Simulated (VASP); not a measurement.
YSb: band structure with PBEsol

YSb:

```
Sb Y
1.0
     0.00000    3.09500    3.09500
     3.09500    0.00000    3.09500
     3.09500    3.09500    0.00000
Sb Y
1 1
Direct
  0.00000 0.00000 0.00000
  0.50000 0.50000 0.50000
```

```yaml
Program: VASP 6.6.1
Task: band structure
Functional: PBEsol
Potentials_or_basis: VASP PAW PBE potentials, release 64 (Sb, Y_sv)
Cutoff: 520 eV
k_mesh: 8 × 8 × 8
Occupations: fermi-dirac, width 0.05 eV
Spin: no spin polarisation
Further_INCAR_settings: ALGO = Normal; EDIFF = 1e-07
```

```json
{
  "Band gap along the path": "none (metal or under the smearing width)"
}
```

Levels at the corners of the path, in eV from the Fermi level:
```csv
point,band 5,band 6,band 7,band 8,band 9,band 10,band 11,band 12
Γ,-9.84,0.76,0.76,0.76,1.08,1.08,1.08,1.70
X,-8.67,-2.88,-0.72,-0.72,-0.46,2.53,2.85,3.55
X,-8.67,-2.88,-0.72,-0.72,-0.46,2.53,2.85,3.55
W,-8.46,-2.40,-2.40,-2.23,2.33,2.33,2.75,3.55
W,-8.46,-2.40,-2.40,-2.23,2.33,2.33,2.75,3.55
K,-8.49,-2.66,-2.66,-1.31,1.03,3.12,3.50,3.56
K,-8.49,-2.66,-2.66,-1.31,1.03,3.12,3.50,3.57
Γ,-9.84,0.76,0.76,0.76,1.08,1.08,1.08,1.70
Γ,-9.84,0.76,0.76,0.76,1.08,1.08,1.08,1.70
L,-8.37,-4.20,-1.76,-1.76,2.88,2.88,3.12,3.33
L,-8.37,-4.20,-1.76,-1.76,2.88,2.88,3.12,3.33
U,-8.49,-2.66,-2.66,-1.31,1.03,3.12,3.50,3.56
U,-8.49,-2.66,-2.66,-1.31,1.03,3.12,3.50,3.56
W,-8.46,-2.40,-2.40,-2.23,2.33,2.33,2.75,3.55
W,-8.46,-2.40,-2.40,-2.23,2.33,2.33,2.75,3.55
L,-8.37,-4.20,-1.76,-1.76,2.88,2.88,3.12,3.33
L,-8.37,-4.20,-1.76,-1.76,2.88,2.88,3.12,3.33
K,-8.49,-2.66,-2.66,-1.31,1.03,3.12,3.50,3.56
U,-8.49,-2.66,-2.66,-1.31,1.03,3.12,3.50,3.56
X,-8.67,-2.88,-0.72,-0.72,-0.46,2.53,2.85,3.55
```

Run time: 2.2 min on 1 thread of Intel(R) Xeon(R) Platinum 8259CL CPU @ 2.50GHz (Skylake/Cascade Lake), with other jobs on the host, peak memory 0.31 GiB.

Caveat: the log is that of the step along the path at fixed density, whose energy, stress, charges and moments have no meaning; spin-orbit coupling is left out, which moves the levels of the heavy elements.
